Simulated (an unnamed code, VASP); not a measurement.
# ZrO2 in two plane-wave programs, part 2 of 3

Wanted: the spread between two codes on one cell, functional and k mesh. The cell is taken from a series of runs on this material, whose earlier steps may have relaxed, scaled, displaced or heated it; both programs get it as it stands.

VASP 6.6.1 and the unnamed code.

So far: The starting structure; the unnamed code: zone-centre phonons, PBE.

## 3. VASP: zone-centre phonons, PBE

Level of this step: PBE; plane waves and PAW (O, Zr_sv) (VASP).

The same cell, functional and mesh now go to VASP, with its own data sets.

Lines of VASP's logs that name or quote its potential files are left out.

Input file INCAR:

```
SYSTEM = ZrO2
PREC = Accurate
ENCUT = 600
EDIFF = 1E-08
NELM = 120
ISMEAR = 0
SIGMA = 0.01
LREAL = .FALSE.
ALGO = Normal
GGA = PE
NBANDS = 30
LASPH = .TRUE.
LORBIT = 11
LWAVE = .FALSE.
LCHARG = .FALSE.
ISIF = 2
IBRION = 8
LEPSILON = .TRUE.
GGA_COMPAT = .FALSE.
EFERMI = MIDGAP
KPAR = 2
```

Input file POSCAR:

```
ZrO2
1.0
    3.6121611311      0.0000000000      0.0000000000
    0.0000000000      3.6121611311      0.0000000000
    0.0000000000      0.0000000000      5.2563930934
O Zr
4 2
Direct
    0.0000000000      0.5000000000      0.1948269469
    0.0000000000      0.5000000000      0.6948269469
    0.5000000000      0.0000000000      0.3051730531
    0.5000000000      0.0000000000      0.8051730531
    0.0000000000      0.0000000000      0.0000000000
    0.5000000000      0.5000000000      0.5000000000
```

Input file KPOINTS:

```
Automatic mesh
0
Gamma
8 8 6
0 0 0
```

PAW data sets: O and Zr_sv (PBE family, release 64).

Started as:

```
$ mpirun -np 2 vasp_std
```

Output:

```text
[banner, memory and clock lines left out]
running    2 mpi-ranks, on    1 nodes
 distrk:  each k-point on    1 cores,    2 groups
 distr:  one band on    1 cores,    1 groups

 POSCAR found type information on POSCAR O Zr
 POSCAR found :  2 types and       6 ions
 LDA part: xc-table for (Slater+PW92), standard interpolation
 POSCAR, INCAR and KPOINTS ok, starting setup
 FFT: planning ... GRIDC
 FFT: planning ... GRID_SOFT
 FFT: planning ... GRID
 WAVECAR not read
 entering main loop
       N       E                     dE             d eps       ncg     rms          rms(c)
DAV:   1     0.476785200020E+03    0.47679E+03   -0.29967E+04  3600   0.183E+03
DAV:   2    -0.368813858999E+02   -0.51367E+03   -0.49687E+03  4680   0.457E+02
DAV:   3    -0.679547936572E+02   -0.31073E+02   -0.30922E+02  5270   0.109E+02
DAV:   4    -0.695322925818E+02   -0.15775E+01   -0.15757E+01  5302   0.197E+01
DAV:   5    -0.695689360386E+02   -0.36643E-01   -0.36641E-01  4706   0.264E+00    0.359E+01
DAV:   6    -0.572836626519E+02    0.12285E+02   -0.64971E+01  4374   0.507E+01    0.148E+01
DAV:   7    -0.573720236493E+02   -0.88361E-01   -0.45527E+00  5090   0.124E+01    0.849E+00
DAV:   8    -0.573506079948E+02    0.21416E-01   -0.45727E-01  4528   0.486E+00    0.890E-01
DAV:   9    -0.573449217957E+02    0.56862E-02   -0.10505E-01  4470   0.169E+00    0.556E-01
DAV:  10    -0.573460750919E+02   -0.11533E-02   -0.24738E-02  4078   0.119E+00    0.311E-01
DAV:  11    -0.573458503659E+02    0.22473E-03   -0.46832E-03  4206   0.485E-01    0.157E-01
DAV:  12    -0.573457784965E+02    0.71869E-04   -0.50685E-04  4184   0.156E-01    0.282E-02
DAV:  13    -0.573457846912E+02   -0.61948E-05   -0.42800E-05  4988   0.453E-02    0.148E-02
DAV:  14    -0.573457853040E+02   -0.61281E-06   -0.20364E-06  4632   0.822E-03    0.397E-03
DAV:  15    -0.573457853423E+02   -0.38246E-07   -0.27549E-07  4464   0.326E-03    0.875E-04
DAV:  16    -0.573457853672E+02   -0.24870E-07   -0.17778E-08  3064   0.924E-04    0.406E-04
DAV:  17    -0.573457853531E+02    0.14012E-07   -0.59842E-09  2688   0.632E-04    0.585E-05
DAV:  18    -0.573457853554E+02   -0.22210E-08   -0.33510E-09  2520   0.279E-04
   1 F= -.57345785E+02 E0= -.57345785E+02  d E =0.000000E+00
 Linear response reoptimize wavefunctions to high precision
DAV:   1    -0.573457853534E+02    0.19591E-08   -0.91113E-10  2580   0.172E-04
DAV:   2    -0.573457853535E+02   -0.55479E-10   -0.35340E-10  2490   0.768E-05
 Linear response G [H, r] |phi>, progress :
  Direction:   1
       N       E                     dE             d eps       ncg     rms
RMM:   1    -0.187020597773E+03   -0.18702E+03    0.13273E+03  7988   0.189E+02
RMM:   2    -0.184971173085E+03    0.20494E+01   -0.59613E+01  6696   0.376E+01
RMM:   3    -0.188427560885E+03   -0.34564E+01   -0.20182E+01  8291   0.132E+01
RMM:   4    -0.188969650742E+03   -0.54209E+00   -0.33136E+00  8680   0.538E+00
RMM:   5    -0.189071686970E+03   -0.10204E+00   -0.56097E-01  8838   0.201E+00
RMM:   6    -0.189088883517E+03   -0.17197E-01   -0.11751E-01  8876   0.856E-01
RMM:   7    -0.189092420827E+03   -0.35373E-02   -0.31094E-02  8905   0.376E-01
RMM:   8    -0.189093085988E+03   -0.66516E-03   -0.12462E-02  9094   0.181E-01
RMM:   9    -0.189093208045E+03   -0.12206E-03   -0.51596E-03  9135   0.939E-02
RMM:  10    -0.189093262688E+03   -0.54643E-04   -0.29426E-03  9158   0.520E-02
RMM:  11    -0.189093280792E+03   -0.18103E-04   -0.16869E-03  9109   0.301E-02
RMM:  12    -0.189093287279E+03   -0.64876E-05   -0.96423E-04  8909   0.184E-02
RMM:  13    -0.189093289780E+03   -0.25010E-05   -0.55956E-04  8800   0.122E-02
RMM:  14    -0.189093290279E+03   -0.49871E-06   -0.44571E-04  8665   0.874E-03
RMM:  15    -0.189093290285E+03   -0.57484E-08   -0.18608E-04  8530   0.682E-03
RMM:  16    -0.189093290662E+03   -0.37716E-06   -0.15220E-04  8360   0.575E-03
RMM:  17    -0.189093291162E+03   -0.49999E-06   -0.11825E-04  8147   0.514E-03
RMM:  18    -0.189093291278E+03   -0.11566E-06   -0.80590E-05  7913   0.481E-03
RMM:  19    -0.189093291256E+03    0.21597E-07   -0.73365E-05  7786   0.462E-03
RMM:  20    -0.189093291315E+03   -0.58988E-07   -0.34968E-05  7612   0.452E-03
RMM:  21    -0.189093291300E+03    0.15013E-07   -0.27250E-05  7445   0.447E-03
 Linear response G [H, r] |phi>, progress :
  Direction:   2
       N       E                     dE             d eps       ncg     rms
RMM:   1    -0.178538540355E+03   -0.17854E+03    0.14524E+03  7955   0.191E+02
RMM:   2    -0.180197835699E+03   -0.16593E+01   -0.72739E+01  6740   0.364E+01
RMM:   3    -0.183341722128E+03   -0.31439E+01   -0.17852E+01  7866   0.119E+01
RMM:   4    -0.183815366972E+03   -0.47364E+00   -0.33051E+00  8410   0.507E+00
RMM:   5    -0.183907438002E+03   -0.92071E-01   -0.58054E-01  8527   0.191E+00
RMM:   6    -0.183922080062E+03   -0.14642E-01   -0.12414E-01  8568   0.839E-01
RMM:   7    -0.183925509770E+03   -0.34297E-02   -0.36717E-02  8539   0.379E-01
[...]
RMM:  12    -0.368973017702E+00   -0.42156E-08    0.11355E-07 19502   0.279E-04    0.116E-05
RMM:  13    -0.368973048129E+00   -0.30428E-07    0.92912E-08 20090   0.189E-04    0.967E-06
RMM:  14    -0.368973083116E+00   -0.34987E-07   -0.15425E-08 19521   0.144E-04    0.187E-06
RMM:  15    -0.368973075745E+00    0.73709E-08    0.50504E-09 19780   0.122E-04    0.257E-06
[...]
RMM:   5    -0.378436269444E+00   -0.14581E-03   -0.39726E-04 13129   0.631E-02    0.190E-02
RMM:   6    -0.378451481943E+00   -0.15212E-04   -0.76384E-05 13957   0.278E-02    0.850E-03
RMM:   7    -0.378447250494E+00    0.42314E-05   -0.20439E-05 14054   0.133E-02    0.572E-03
RMM:   8    -0.378438158610E+00    0.90919E-05   -0.23813E-05 13399   0.865E-03    0.101E-03
RMM:   9    -0.378441939323E+00   -0.37807E-05   -0.13303E-05 14987   0.391E-03    0.690E-04
RMM:  10    -0.378441822137E+00    0.11719E-06   -0.11707E-05 14878   0.199E-03    0.197E-04
RMM:  11    -0.378441680846E+00    0.14129E-06   -0.88842E-06 15479   0.105E-03    0.124E-04
RMM:  12    -0.378441343676E+00    0.33717E-06   -0.63266E-06 14822   0.576E-04    0.806E-05
RMM:  13    -0.378441296997E+00    0.46678E-07   -0.52495E-06 14925   0.373E-04    0.301E-05
RMM:  14    -0.378441225121E+00    0.71877E-07   -0.36588E-06 15152   0.247E-04    0.205E-05
[...]
RMM:  18    -0.378441016387E+00    0.72238E-07   -0.11181E-06 15404   0.111E-04    0.360E-06
RMM:  19    -0.378440979760E+00    0.36626E-07   -0.67055E-07 14812   0.104E-04    0.685E-07
RMM:  20    -0.378440944586E+00    0.35174E-07   -0.29444E-07 14927   0.998E-05    0.590E-07
RMM:  21    -0.378440940665E+00    0.39212E-08   -0.24387E-07 13770   0.976E-05    0.345E-07
RMM:  22    -0.378440939402E+00    0.12635E-08   -0.22177E-07 13134   0.964E-05    0.270E-07
RMM:  23    -0.378440935664E+00    0.37376E-08   -0.19346E-07 12042   0.957E-05    0.162E-07
RMM:  24    -0.378440935315E+00    0.34902E-09   -0.18635E-07 11587   0.954E-05    0.104E-07
RMM:  25    -0.378440937193E+00   -0.18774E-08   -0.18509E-07 11203   0.952E-05    0.853E-08
 first order change of Fermi-energy  -0.10462E+00
 force on displaced ion       1 direction 3 :   0.000   0.000 -12.730
 Born effective charge ion    1 direction 3 :   0.000   0.000  -2.418
 Linear response progress:
  Degree of freedom:   4/  5
       N       E                     dE             d eps       ncg     rms          rms(c)
RMM:   1    -0.740895769188E+00   -0.74090E+00    0.20082E+00  9413   0.107E+01
RMM:   2    -0.692080195529E+00    0.48816E-01   -0.16317E-01 12308   0.209E+00    0.277E-01
RMM:   3    -0.693630426283E+00   -0.15502E-02   -0.36158E-02 15252   0.646E-01    0.141E-01
RMM:   4    -0.695325615521E+00   -0.16952E-02   -0.10498E-02 18472   0.270E-01    0.676E-02
RMM:   5    -0.695662683879E+00   -0.33707E-03   -0.74259E-04 18637   0.969E-02    0.251E-02
RMM:   6    -0.695605460844E+00    0.57223E-04   -0.18191E-04 19022   0.477E-02    0.352E-03
RMM:   7    -0.695578685067E+00    0.26776E-04   -0.34037E-05 19640   0.225E-02    0.185E-03
RMM:   8    -0.695578898378E+00   -0.21331E-06   -0.19652E-05 19768   0.123E-02    0.839E-04
RMM:   9    -0.695586305315E+00   -0.74069E-05   -0.43590E-06 19832   0.735E-03    0.222E-04
RMM:  10    -0.695589811427E+00   -0.35061E-05   -0.35878E-06 20200   0.471E-03    0.316E-04
RMM:  11    -0.695592209481E+00   -0.23981E-05   -0.34566E-06 19888   0.316E-03    0.159E-04
RMM:  12    -0.695594391338E+00   -0.21819E-05   -0.19229E-06 19852   0.236E-03    0.208E-04
RMM:  13    -0.695593091226E+00    0.13001E-05   -0.14416E-06 19390   0.181E-03    0.840E-05
RMM:  14    -0.695592726027E+00    0.36520E-06   -0.85481E-07 20402   0.138E-03    0.129E-04
RMM:  15    -0.695593298059E+00   -0.57203E-06   -0.66034E-07 20072   0.108E-03    0.134E-04
RMM:  16    -0.695593312657E+00   -0.14597E-07   -0.24846E-07 20570   0.863E-04    0.155E-04
RMM:  17    -0.695593402537E+00   -0.89880E-07   -0.16908E-07 20317   0.707E-04    0.170E-04
RMM:  18    -0.695593953326E+00   -0.55079E-06    0.25300E-08 17746   0.608E-04    0.173E-04
RMM:  19    -0.695593863737E+00    0.89589E-07    0.31046E-08 19970   0.503E-04    0.191E-04
RMM:  20    -0.695593676219E+00    0.18752E-06    0.13780E-07 19315   0.431E-04    0.208E-04
RMM:  21    -0.695593957404E+00   -0.28118E-06    0.81300E-08 18466   0.377E-04    0.207E-04
 first order change of Fermi-energy   0.71342E-05
 force on displaced ion       5 direction 1 :  -8.474   0.000   0.000
 Born effective charge ion    5 direction 1 :   5.787   0.000   0.000
 Linear response progress:
  Degree of freedom:   5/  5
       N       E                     dE             d eps       ncg     rms          rms(c)
RMM:   1    -0.802807316699E+00   -0.80281E+00    0.17292E+00  7770   0.100E+01
RMM:   2    -0.761683282123E+00    0.41124E-01   -0.13229E-01  9405   0.201E+00    0.288E-01
RMM:   3    -0.763300038470E+00   -0.16168E-02   -0.42378E-02 12181   0.682E-01    0.166E-01
RMM:   4    -0.765475868853E+00   -0.21758E-02   -0.12116E-02 12895   0.329E-01    0.859E-02
RMM:   5    -0.765998016367E+00   -0.52215E-03   -0.93638E-04 14608   0.109E-01    0.524E-02
RMM:   6    -0.766212215837E+00   -0.21420E-03   -0.21290E-04 13306   0.616E-02    0.469E-03
RMM:   7    -0.766166690112E+00    0.45526E-04   -0.67367E-05 14811   0.271E-02    0.380E-03
RMM:   8    -0.766144314918E+00    0.22375E-04   -0.14671E-05 14958   0.138E-02    0.157E-03
RMM:   9    -0.766143228081E+00    0.10868E-05   -0.52232E-06 15325   0.700E-03    0.975E-04
RMM:  10    -0.766144249058E+00   -0.10210E-05    0.43029E-06 15278   0.405E-03    0.371E-04
RMM:  11    -0.766144192300E+00    0.56758E-07   -0.69171E-07 15767   0.229E-03    0.870E-05
RMM:  12    -0.766143665926E+00    0.52637E-06   -0.80368E-07 15741   0.138E-03    0.999E-05
RMM:  13    -0.766143529771E+00    0.13616E-06    0.21685E-07 15755   0.903E-04    0.570E-05
RMM:  14    -0.766143558552E+00   -0.28781E-07    0.84050E-08 15728   0.629E-04    0.485E-05
RMM:  15    -0.766143692559E+00   -0.13401E-06    0.10281E-07 15483   0.454E-04    0.264E-05
RMM:  16    -0.766143569440E+00    0.12312E-06    0.94041E-08 15347   0.346E-04    0.138E-05
RMM:  17    -0.766143595560E+00   -0.26120E-07   -0.59842E-08 15390   0.276E-04    0.692E-06
RMM:  18    -0.766143613398E+00   -0.17839E-07    0.17185E-08 15836   0.230E-04    0.505E-06
RMM:  19    -0.766143633368E+00   -0.19970E-07    0.23281E-08 15725   0.201E-04    0.437E-06
RMM:  20    -0.766143647250E+00   -0.13881E-07    0.12268E-07 15723   0.183E-04    0.259E-06
RMM:  21    -0.766143653754E+00   -0.65042E-08   -0.94725E-08 15760   0.170E-04    0.194E-06
 first order change of Fermi-energy  -0.41246E-04
 force on displaced ion       5 direction 3 :   0.000   0.000 -23.111
 Born effective charge ion    5 direction 3 :   0.000   0.000   4.835
 Born effective charges drift removed
 Linear response finished
```

(Part 2 of 3 ends here.)

[Lines on the potential files, build, host, timing and source positions are cut from VASP's logs without a mark.]

[Logs are printed without paths, hosts, clocks, repeated set-up lines and the standing remarks that a program may print on its own settings, such as how far it seeks lower states.]

[Hosts, paths, dates, database ids (printed as entryN), source tags and the programs' standing remarks are cut or masked in the printed files.]

[VASP runs that did not converge can be left out without a line of their own.]
